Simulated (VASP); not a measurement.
# La12Sb4O11 (a cell with a defect) in VASP: a series of runs

Runs on La12Sb4O11 (a cell with a defect). Level: r2SCAN. Tasks: single point.

Program: VASP 6.6.1. These are calculated values, not measurements. Logs are shortened: lines on timing, memory, paths and dates and some standing lists are left out, and cuts for length are marked.

## 1. The cell of the first run

The cell holds a defect, 27 atoms: a = 8.247 Å, b = 7.247 Å, c = 11.102 Å, α = 81.94°, β = 79.30°, γ = 73.47°.

## 2. Single point, r2SCAN

POSCAR reads:

```
La12Sb4O11
1.0
    0.0000000000     -8.2470808700      0.0000000000
   -6.9476323700     -2.0617702200      0.0027968600
   -1.0170352400     -2.0617702200    -10.8609003700
La Sb O
12 4 11
Direct
    0.1997804292      0.2803004930      0.9349904350
    0.3143506507      0.7415857204      0.0335858998
    0.1824487618      0.8546688046      0.3999648502
    0.3134758132      0.1435784413      0.5978148540
    0.4170563100      0.5992555674      0.7006331680
    0.0690305656      0.3973471571      0.3133873996
    0.6875653050      0.3101103550      0.9509299398
    0.7791490893      0.7394512775      0.0513034024
    0.6875740818      0.8675267906      0.3938111211
    0.8077245189      0.1421070295      0.6099814221
    0.9192754772      0.6020067185      0.7086348706
    0.5730524820      0.4075731066      0.2955609402
    0.4189051812      0.0994360784      0.1826147963
    0.0688048775      0.9282614958      0.8115936909
    0.9458395360      0.0522663612      0.1737762172
    0.5573853014      0.9454753415      0.8250480215
    0.3802202558      0.4821065094     -0.0821473897
    0.2692854005      0.5542658168      0.3316648787
    0.2206304440      0.4205045694      0.7043893998
    0.4188523614      0.8148281340      0.5113752793
    0.0703891070      0.2002038346      0.4901967388
    0.9083561539      0.4795193287      0.9257014433
    0.5827154402      0.5554622355      0.0875806349
    0.7806018960      0.5854351419      0.2851138740
    0.7179405118      0.4284047399      0.7121251392
    0.9085203498      0.8142992359      0.5160246655
    0.5858722335      0.1909754044      0.4876115194
```

INCAR.step1 reads:

```
SYSTEM = La12Sb4O11
  PREC = Accurate
  ENCUT = 520
  ISMEAR = -1
  SIGMA = 0.01
  LREAL = Auto
  LASPH = .True.
  NELM = 100
  NELECT = 216.0
  NBANDS = 128
  GGA = PE
  ALGO = Normal
  EDIFF = 1E-4
  LWAVE = .True.
  LCHARG = .False.
```

INCAR.step2 reads:

```
SYSTEM = La12Sb4O11
  PREC = Accurate
  ENCUT = 520
  EDIFF = 1E-6
  ISMEAR = -1
  SIGMA = 0.01
  LREAL = Auto
  LASPH = .True.
  NELM = 100
  ALGO = Normal
  ISIF = 2
  LWAVE = .False.
  LCHARG = .True.
  METAGGA = R2SCAN
  LMIXTAU = .True.
  LELF = .True.
  LVHAR = .True.
  NELECT = 216.0
  NBANDS = 128
  ISTART = 1
```

KPOINTS reads:

```
regular mesh
0
Gamma
  1 1 1
  0 0 0
```

Potentials or basis: VASP PAW PBE potentials, release 64 (La, Sb, O).

Run with:

```sh
$ cat potpaw_PBE.64/La/POTCAR potpaw_PBE.64/Sb/POTCAR potpaw_PBE.64/O/POTCAR > POTCAR
$ cp INCAR.step1 INCAR
$ mpirun -np 1 vasp_gam > vasp.out
$ cp INCAR.step2 INCAR
$ mpirun -np 1 vasp_gam > vasp.out
```

OUTCAR:

```text
SYSTEM = La12Sb4O11
   PREC = Accurate
   ENCUT = 520
   EDIFF = 1E-6
   ISMEAR = -1
   LREAL = Auto
   LASPH = .True.
   NELM = 100
   ISIF = 2
   METAGGA = R2SCAN
   NELECT = 216.0
   ISTART = 1

 ion  position               nearest neighbor table
   1  0.200  0.280  0.935-  17 2.33  22 2.44  19 2.61  16 3.39  13 3.47  14 3.56  15 3.58
   2  0.314  0.742  0.034-  17 2.31  23 2.38  16 3.25  14 3.37  15 3.47  13 3.63
   3  0.182  0.855  0.400-  18 2.28  20 2.43  26 2.46  21 2.68  15 3.37  13 3.43
   4  0.313  0.144  0.598-  19 2.34  21 2.43  27 2.44  20 2.55  14 3.33  16 3.42
   5  0.417  0.599  0.701-  19 2.34  17 2.43  20 2.44  25 2.46  14 3.33  16 3.57
   6  0.069  0.397  0.313-  21 2.26  18 2.31  24 2.43  13 3.30  15 3.58
   7  0.688  0.310  0.951-  23 2.37  22 2.43  17 2.56  25 2.66  15 3.54  13 3.54  16 3.65
   8  0.779  0.739  0.051-  23 2.32  22 2.38  24 2.68  16 3.31  15 3.49  13 3.58  14 3.62
   9  0.688  0.868  0.394-  24 2.38  26 2.38  20 2.46  27 2.55  15 3.33  13 3.45
  10  0.808  0.142  0.610-  25 2.37  27 2.40  21 2.44  26 2.58  16 3.30  14 3.31
  11  0.919  0.602  0.709-  25 2.34  22 2.44  26 2.45  19 2.45  14 3.37  16 3.47
  12  0.573  0.408  0.296-  24 2.40  23 2.40  18 2.41  27 2.46  13 3.34  15 3.58
  13  0.419  0.099  0.183-   6 3.30  12 3.34   3 3.43   9 3.45   1 3.47   7 3.54   8 3.58   2 3.63

  14  0.069  0.928  0.812-  10 3.31   5 3.33   4 3.33  11 3.37   2 3.37   1 3.56   8 3.62
  15  0.946  0.052  0.174-   9 3.33   3 3.37   2 3.47   8 3.49   7 3.54   6 3.58   1 3.58  12 3.58

  16  0.557  0.945  0.825-   2 3.25  10 3.30   8 3.31   1 3.39   4 3.42  11 3.47   5 3.57   7 3.65

  17  0.380  0.482  0.918-   2 2.31   1 2.33   5 2.43   7 2.56
  18  0.269  0.554  0.332-   3 2.28   6 2.31  12 2.41
  19  0.221  0.421  0.704-   5 2.34   4 2.34  11 2.45   1 2.61
  20  0.419  0.815  0.511-   3 2.43   5 2.44   9 2.46   4 2.55
  21  0.070  0.200  0.490-   6 2.26   4 2.43  10 2.44   3 2.68
  22  0.908  0.480  0.926-   8 2.38   7 2.43   1 2.44  11 2.44
  23  0.583  0.555  0.088-   8 2.32   7 2.37   2 2.38  12 2.40
  24  0.781  0.585  0.285-   9 2.38  12 2.40   6 2.43   8 2.68
  25  0.718  0.428  0.712-  11 2.34  10 2.37   5 2.46   7 2.66
  26  0.909  0.814  0.516-   9 2.38  11 2.45   3 2.46  10 2.58
  27  0.586  0.191  0.488-  10 2.40   4 2.44  12 2.46   9 2.55

  Warning from LATTYP: Got some problem with cell dimensions!
  Tried to take original basis but could not verify dimensions!
  LATTYP: Found a triclinic cell.
 ALAT       =     7.2471028564
 B/A-ratio  =     2.3424362681
 C/A-ratio  =     4.3578182318
 COS(alpha) =     0.0059123773
 COS(beta)  =     0.6318633795
 COS(gamma) =     0.7620710328

  Lattice vectors:

 A1 = (   6.9476323700,   2.0617702200,  -0.0027968600)
 A2 = (  12.8782295000,   2.0617702200, -10.8664940900)
 A3 = (  15.9293352200,  16.4941617500,  21.7162070200)

Analysis of symmetry for initial positions (statically):
=====================================================================
 Subroutine PRICEL returns:
 Original cell was already a primitive cell.

 Routine SETGRP: Setting up the symmetry group for a
 triclinic supercell.

 Subroutine GETGRP returns: Found  1 space group operations
 (whereof  1 operations were pure point group operations)
 out of a pool of  2 trial point group operations.

The static configuration has the point symmetry C_1 .

Analysis of symmetry for dynamics (positions and initial velocities):
=====================================================================
 Subroutine PRICEL returns:
 Original cell was already a primitive cell.

 Routine SETGRP: Setting up the symmetry group for a
 triclinic supercell.

 Subroutine GETGRP returns: Found  1 space group operations
 (whereof  1 operations were pure point group operations)
 out of a pool of  2 trial point group operations.

The dynamic configuration has the point symmetry C_1 .

 Subroutine INISYM returns: Found  1 space group operations
 (whereof  1 operations are pure point group operations),
 and found     1 'primitive' translations

[... 41 lines left out ...]
   TEBEG  =    0.0;   TEEND  =   0.0 temperature during run
   PSTRESS=    0.0 pullay stress
   NELECT =     216.0000    total number of electrons
   NUPDOWN=      -1.0000    fix difference up-down
   EMIN   =  10.00;   EMAX   =-10.00  energy-range for DOS
   EFERMI =   0.00;   METHOD = LEGACY
   ISMEAR =    -1;   SIGMA  =   0.01  broadening in eV -4-tet -1-fermi 0-gaus
   EFERMI_NEDOS =   21; number of points for ismear=-14 and -15
   IALGO  =     38    algorithm
   IMIX   =      4    mixing-type and parameters
     AMIX     =   0.40;   BMIX     =  1.00
     AMIX_MAG =   1.60;   BMIX_MAG =  1.00
  volume/ion in A,a.u.               =      23.05       155.54
  Fermi-wavevector in a.u.,A,eV,Ry     =   1.150499  2.174128 18.009330  1.323648
  Thomas-Fermi vector in A             =   2.287163
   LORBIT       =      0    0 simple, 1 ext, 2 COOP (PROOUT), +10 PAW based schemes
   METAGGA = R2SCAN    functional components
   LHFCALC =     F    Hartree Fock is set to
   AEXX    =    0.0000 exact exchange contribution
   IVDW    =     0    specifies the selected vdW correction
   LEPSILON=     F    determine dielectric tensor
   LRPA    =     F    only Hartree local field effects (RPA)
 non-spin polarized calculation
  energy-cutoff  :      520.00
  volume of cell :      622.33
 maximum number of plane-waves:      8395
 NGX is ok and might be reduce to    64
   NGX = 31   NGY = 27   NGZ = 41

 number of electron     216.0000002 magnetization

 Free energy of the ion-electron system (eV)
  ---------------------------------------------------
  ext. energy  EPLUGINS =         0.00000000
  ---------------------------------------------------
  free energy    TOTEN  =      -620.17903473 eV

  energy without entropy =     -620.17903473  energy(sigma->0) =     -620.17903473

 E-fermi :   7.7177     XC(G=0): -10.1689

 val. band max:        7.5015880240   @ k =   0.0000   0.0000   0.0000
 cond. band min:       7.9336067707   @ k =   0.0000   0.0000   0.0000
 fundamental gap:      0.4320187467
 Fermi energy:         7.7176877865

 k-point     1 :       0.0000    0.0000    0.0000
  band No.  band energies     occupation
      1     -26.3543      2.00000
      2     -26.2773      2.00000
      3     -26.2608      2.00000
      4     -26.2514      2.00000
      5     -26.1962      2.00000
      6     -26.1073      2.00000
[... 112 lines left out ...]
    119       9.5317      0.00000
    120       9.5578      0.00000
 [bands above 120 left out]

------------------------ aborting loop because EDIFF is reached ----------------------------------------

  FORCE on cell =-STRESS in cart. coord.  units (eV):
  Direction    XX          YY          ZZ          XY          YZ          ZX
  --------------------------------------------------------------------------------------
  -------------------------------------------------------------------------------------
  Total      -21.4220493    -16.3621421    -25.7547886      0.5883912      0.4219759      0.7601412
  in kB      -55.1508630    -42.1241798    -66.3054593      1.5148075      1.0863728      1.9569764
  external PRESSURE =     -54.5268340 kB  Pullay stress =       0.0000000 kB

 VOLUME and BASIS-vectors are now :
 -----------------------------------------------------------------------------
  energy-cutoff  :      520.00
  volume of cell :      622.33
      direct lattice vectors                 reciprocal lattice vectors
     0.000000000 -8.247080870  0.000000000     0.035991391 -0.121255025  0.019648048
    -6.947632370 -2.061770220  0.002796860    -0.143928500  0.000000000  0.013477737
    -1.017035240 -2.061770220-10.860900370    -0.000037064  0.000000000 -0.092069927

 POSITION                                       TOTAL-FORCE (eV/Angst)
 -----------------------------------------------------------------------------------
     -2.89834     -4.15326    -10.15405        -0.019435     -0.016594      0.013906
     -5.18642     -4.19070     -0.36270         0.025593     -0.018183      0.012385
     -6.34470     -4.09144     -4.34159         0.017362     -0.002396     -0.011797
     -1.60553     -4.11384     -6.49241        -0.025226      0.007355     -0.005383
     -4.87598     -6.11957     -7.60783         0.008082      0.025088     -0.000562
     -3.07935     -2.03467     -3.40256        -0.010701     -0.004517     -0.015195
[... 19 lines left out ...]
     -6.18227    -10.23546     -5.60221        -0.007034      0.003691      0.004061
     -1.82275     -6.23083     -5.29537         0.008729     -0.002181      0.003866
 -----------------------------------------------------------------------------------
    total drift:                                0.009071     -0.020452     -0.000189

  FREE ENERGIE OF THE ION-ELECTRON SYSTEM (eV)
  ---------------------------------------------------
  free  energy   TOTEN  =      -620.1790347334 eV

  energy  without entropy=     -620.1790347330  energy(sigma->0) =     -620.17903473
```

Run time: 19 min. Hardware: 1 thread of Intel Xeon 6975P-C (Granite Rapids), shared host; peak memory 0.78 GiB.

Results:

```yaml
Free_energy: -620.1790 eV
Largest_force: 0.034 eV/Å
```

Forces on the atoms (eV/Å):
```
La  -0.019 -0.017  0.014
La   0.026 -0.018  0.012
La   0.017 -0.002 -0.012
La  -0.025  0.007 -0.005
La   0.008  0.025 -0.001
La  -0.011 -0.005 -0.015
La  -0.029 -0.004 -0.006
La   0.028  0.019 -0.001
La   0.005  0.001 -0.012
La  -0.016 -0.004  0.000
La   0.025  0.007 -0.008
La  -0.014  0.009  0.004
Sb  -0.004  0.004  0.001
Sb   0.011 -0.009 -0.004
Sb   0.006  0.001 -0.002
Sb  -0.010 -0.002 -0.003
O    0.004  0.018  0.004
O   -0.001 -0.002 -0.001
O   -0.001 -0.014  0.019
O   -0.002 -0.004 -0.001
O    0.002 -0.001  0.005
O   -0.005 -0.004  0.007
O    0.002  0.008 -0.008
O    0.001 -0.005 -0.002
O    0.000 -0.012  0.005
O   -0.007  0.004  0.004
O    0.009 -0.002  0.004
```

Caveat: the k points lie up to 0.91 Å⁻¹ apart; the cell carries a net charge on a neutralising background, which shifts energy and pressure; the cell is charged against a uniform background, so pressure and absolute levels hang on convention; the PAW data sets were made with another functional, which shifts forces and pressure a little; spin-orbit coupling is left out, which moves the levels of the heavy elements.

## 3. Single point, r2SCAN

POSCAR reads:

```
La12Sb4O11
1.0
    0.0000000000     -8.2470808700      0.0000000000
   -6.9476323700     -2.0617702200      0.0027968600
   -1.0170352400     -2.0617702200    -10.8609003700
La Sb O
12 4 11
Direct
    0.1801691893      0.2832240732      0.9491296105
    0.3075836188      0.7065142088      0.0555615097
    0.1864942544      0.8602730452      0.3940169707
    0.3117960331      0.1440728813      0.6032746576
    0.4243440182      0.5982002072      0.6947516159
    0.0806389143      0.3980502710      0.2968639046
    0.7060975118      0.2851491390      0.9451890886
    0.8073491646      0.7051524912      0.0525741139
    0.6863291103      0.8608501870      0.3939493533
    0.8119471746      0.1393032285      0.6043009684
    0.9172999240      0.6073765853      0.7036469802
    0.5815057000      0.3963866141      0.2949952148
    0.4322361164      0.0727553671      0.1818800854
    0.0667764340      0.9285002315      0.8230312019
    0.9372673415      0.0635779113      0.1820704317
    0.5567279429      0.9383320461      0.8190963990
    0.1039400343      0.5290914893      0.0862957732
    0.2782381963      0.5646562928      0.3111668600
    0.2206535775      0.4361879480      0.6922734488
    0.4139909273      0.8209380347      0.5131123442
    0.0796180975      0.1881684607      0.4887251609
    0.9011129225      0.4763456682      0.9085539813
    0.5969327772      0.5290280613      0.0868519722
    0.7781072289      0.5735760895      0.2999042530
    0.7218711576      0.4278555488      0.6988685462
    0.9147707681      0.8155275800      0.5104613547
    0.5839374013      0.1890443332      0.4886728125
```

INCAR.step1 reads:

```
PREC = Accurate
ENCUT = 520
ISMEAR = 0
SIGMA = 0.01
LREAL = Auto
LASPH = T
NELM = 80
NBANDS = 128
GGA = PE
ALGO = Normal
EDIFF = 1E-4
LWAVE = T
LCHARG = F
```

INCAR.step2 reads:

```
PREC = Accurate
ENCUT = 520
EDIFF = 1E-6
ISMEAR = 0
SIGMA = 0.01
LREAL = Auto
LASPH = T
NELM = 80
ALGO = Normal
ISIF = 2
LWAVE = F
LCHARG = T
METAGGA = R2SCAN
LMIXTAU = T
LELF = T
LVHAR = T
NBANDS = 128
ISTART = 1
```

KPOINTS reads:

```
Automatic mesh
0
Gamma
  1 1 1
```

Potentials or basis: VASP PAW PBE potentials, release 64 (La, Sb, O).

Run with:

```sh
$ cat potpaw_PBE.64/La/POTCAR potpaw_PBE.64/Sb/POTCAR potpaw_PBE.64/O/POTCAR > POTCAR
$ cp INCAR.step1 INCAR
$ mpirun -np 1 vasp_gam > vasp.out
$ cp INCAR.step2 INCAR
$ mpirun -np 1 vasp_gam > vasp.out
```

Wall time 9.5 min (1 thread of Intel Xeon 6975P-C (Granite Rapids), shared host); peak memory 0.74 GiB.

It converged, with:

| Quantity | Value |
| --- | --- |
| Free energy | -604.4960 eV |
| Pressure | -0.1 GPa |
| Largest force | 0.044 eV/Å |

Forces on the atoms (eV/Å):
```
La  -0.029  0.010 -0.003
La   0.042  0.004  0.011
La   0.014 -0.013 -0.009
La  -0.007  0.005  0.009
La   0.004  0.014  0.004
La  -0.018 -0.018  0.011
La  -0.031 -0.006 -0.011
La   0.037 -0.004  0.010
La   0.005  0.001  0.002
La  -0.025  0.000  0.002
La   0.010 -0.010 -0.025
La  -0.004  0.009  0.003
Sb   0.000  0.005 -0.004
Sb   0.001 -0.006 -0.002
Sb   0.000  0.002 -0.013
Sb  -0.006 -0.002  0.008
O   -0.001  0.003 -0.012
O    0.001  0.005 -0.008
O    0.001 -0.009  0.021
O    0.000  0.001  0.002
O    0.006 -0.002  0.000
O   -0.010  0.003  0.015
O    0.000 -0.001 -0.013
O   -0.002  0.016  0.002
O    0.005 -0.009  0.001
O   -0.004  0.014 -0.005
O    0.009 -0.012  0.001
```

Stress tensor (GPa, compression positive):
```
 0.03  0.01 -0.18
 0.01  1.02  0.08
-0.18  0.08 -1.25
```

Levels at points of the mesh, in eV from the Fermi level:
| k point | band 105 | band 106 | band 107 | band 108 | band 109 | band 110 | band 111 | band 112 | band 113 | band 114 |
| --- | --- | --- | --- | --- | --- | --- | --- | --- | --- | --- |
| (0.00, 0.00, 0.00) | -1.51 | -1.46 | -0.63 | -0.56 | -0.10 | 0.88 | 0.93 | 0.97 | 1.08 | 1.12 |

Caveat: the k points lie up to 0.91 Å⁻¹ apart; the PAW data sets were made with another functional, which shifts forces and pressure a little; spin-orbit coupling is left out, which moves the levels of the heavy elements.

## 4. Single point, r2SCAN

POSCAR reads:

```
La12Sb4O11
1.0
    0.0000000000     -8.2470808700      0.0000000000
   -6.9476323700     -2.0617702200      0.0027968600
   -1.0170352400     -2.0617702200    -10.8609003700
La Sb O
12 4 11
Direct
    0.1837329379      0.2834327658      0.9425605956
    0.3115877512      0.7094177272      0.0582461970
    0.1885190882      0.8552781942      0.3981863332
    0.3114325722      0.1491348484      0.6023811918
    0.4172287431      0.6058273087      0.6975860339
    0.0885909296      0.3905618119      0.2910677052
    0.7085955382      0.2702809046      0.9610882691
    0.8081578376      0.7000016536      0.0529134590
    0.6905670373      0.8347260659      0.4097194947
    0.8120924408      0.1622079323      0.5945053774
    0.9101341530      0.6206292908      0.7038820496
    0.5837708934      0.3843579953      0.2986838001
    0.4393280621      0.0602408973      0.1882426333
    0.0633073869      0.9412274604      0.8116991392
    0.9429525504      0.0482029001      0.1805364887
    0.5565440661      0.9514567945      0.8253450254
    0.1118962400      0.5264426144      0.0788618215
    0.2818083337      0.5608458541      0.3098665389
    0.2174341501      0.4354519079      0.7011165409
    0.4110742774      0.8243844496      0.5165051236
    0.0865538996      0.1890024676      0.4832412079
    0.8950377513      0.4691117713      0.9078012599
    0.5994565152      0.5252830000      0.0918471866
    0.7847967848      0.5532464452      0.3074840243
    0.7188091832      0.4880910073      0.6363163170
    0.9195511836      0.8266032438      0.5124950698
    0.5864823126      0.1763981369      0.4876336381
```

INCAR.step1 reads:

```
PREC = Accurate
ENCUT = 520
ISMEAR = 0
SIGMA = 0.01
LREAL = Auto
LASPH = True
NELM = 100
NBANDS = 128
GGA = PE
ALGO = Normal
EDIFF = 1E-4
LWAVE = True
LCHARG = False
```

INCAR.step2 reads:

```
PREC = Accurate
ENCUT = 520
EDIFF = 1E-6
ISMEAR = 0
SIGMA = 0.01
LREAL = Auto
LASPH = True
NELM = 100
ALGO = Normal
ISIF = 2
LWAVE = False
LCHARG = False
METAGGA = R2SCAN
LMIXTAU = True
NBANDS = 128
ISTART = 1
```

KPOINTS reads:

```
regular mesh
0
Gamma
  1 1 1
```

Run with:

```sh
$ cat potpaw_PBE.64/La/POTCAR potpaw_PBE.64/Sb/POTCAR potpaw_PBE.64/O/POTCAR > POTCAR
$ cp INCAR.step1 INCAR
$ mpirun -np 1 vasp_gam > vasp.out
$ cp INCAR.step2 INCAR
$ mpirun -np 1 vasp_gam > vasp.out
```

Run time: 10 min. Hardware: 1 thread of Intel Xeon 6975P-C (Granite Rapids), shared host; peak memory 0.74 GiB.

Results (log left out):

```yaml
Free_energy: -604.4094 eV
Pressure: 0.1 GPa
Largest_force: 0.120 eV/Å
```

Forces on the atoms (eV/Å):
```
La  -0.043  0.005 -0.029
La   0.024  0.016  0.017
La  -0.027 -0.014  0.006
La   0.044 -0.018  0.025
La   0.013 -0.033  0.054
La  -0.028  0.003 -0.004
La  -0.028 -0.012 -0.024
La   0.056  0.002 -0.019
La  -0.059 -0.005  0.011
La   0.048  0.013 -0.020
La   0.025  0.002  0.002
La  -0.032  0.006  0.007
Sb  -0.034  0.013  0.030
Sb   0.034 -0.025 -0.039
Sb  -0.003 -0.005 -0.012
Sb   0.029 -0.005  0.007
O   -0.021  0.059 -0.075
O    0.009  0.007 -0.021
O    0.005 -0.008 -0.003
O   -0.005 -0.003  0.013
O    0.000  0.009 -0.027
O    0.011 -0.004  0.011
O    0.021  0.024 -0.006
O   -0.074  0.007  0.095
O    0.037 -0.016  0.006
O    0.017 -0.004 -0.003
O   -0.015 -0.013  0.001
```

Stress tensor (GPa, compression positive):
```
-0.46  0.11 -0.02
 0.11  1.13  0.10
-0.02  0.10 -0.48
```

Levels at points of the mesh, in eV from the Fermi level:
```tsv
k point	band 106	band 107	band 108	band 109	band 110	band 111	band 112	band 113
(0.00, 0.00, 0.00)	-1.30	-0.55	-0.48	-0.05	0.93	0.97	1.02	1.11
```

Caveat: the k points lie up to 0.91 Å⁻¹ apart; the PAW data sets were made with another functional, which shifts forces and pressure a little; spin-orbit coupling is left out, which moves the levels of the heavy elements.
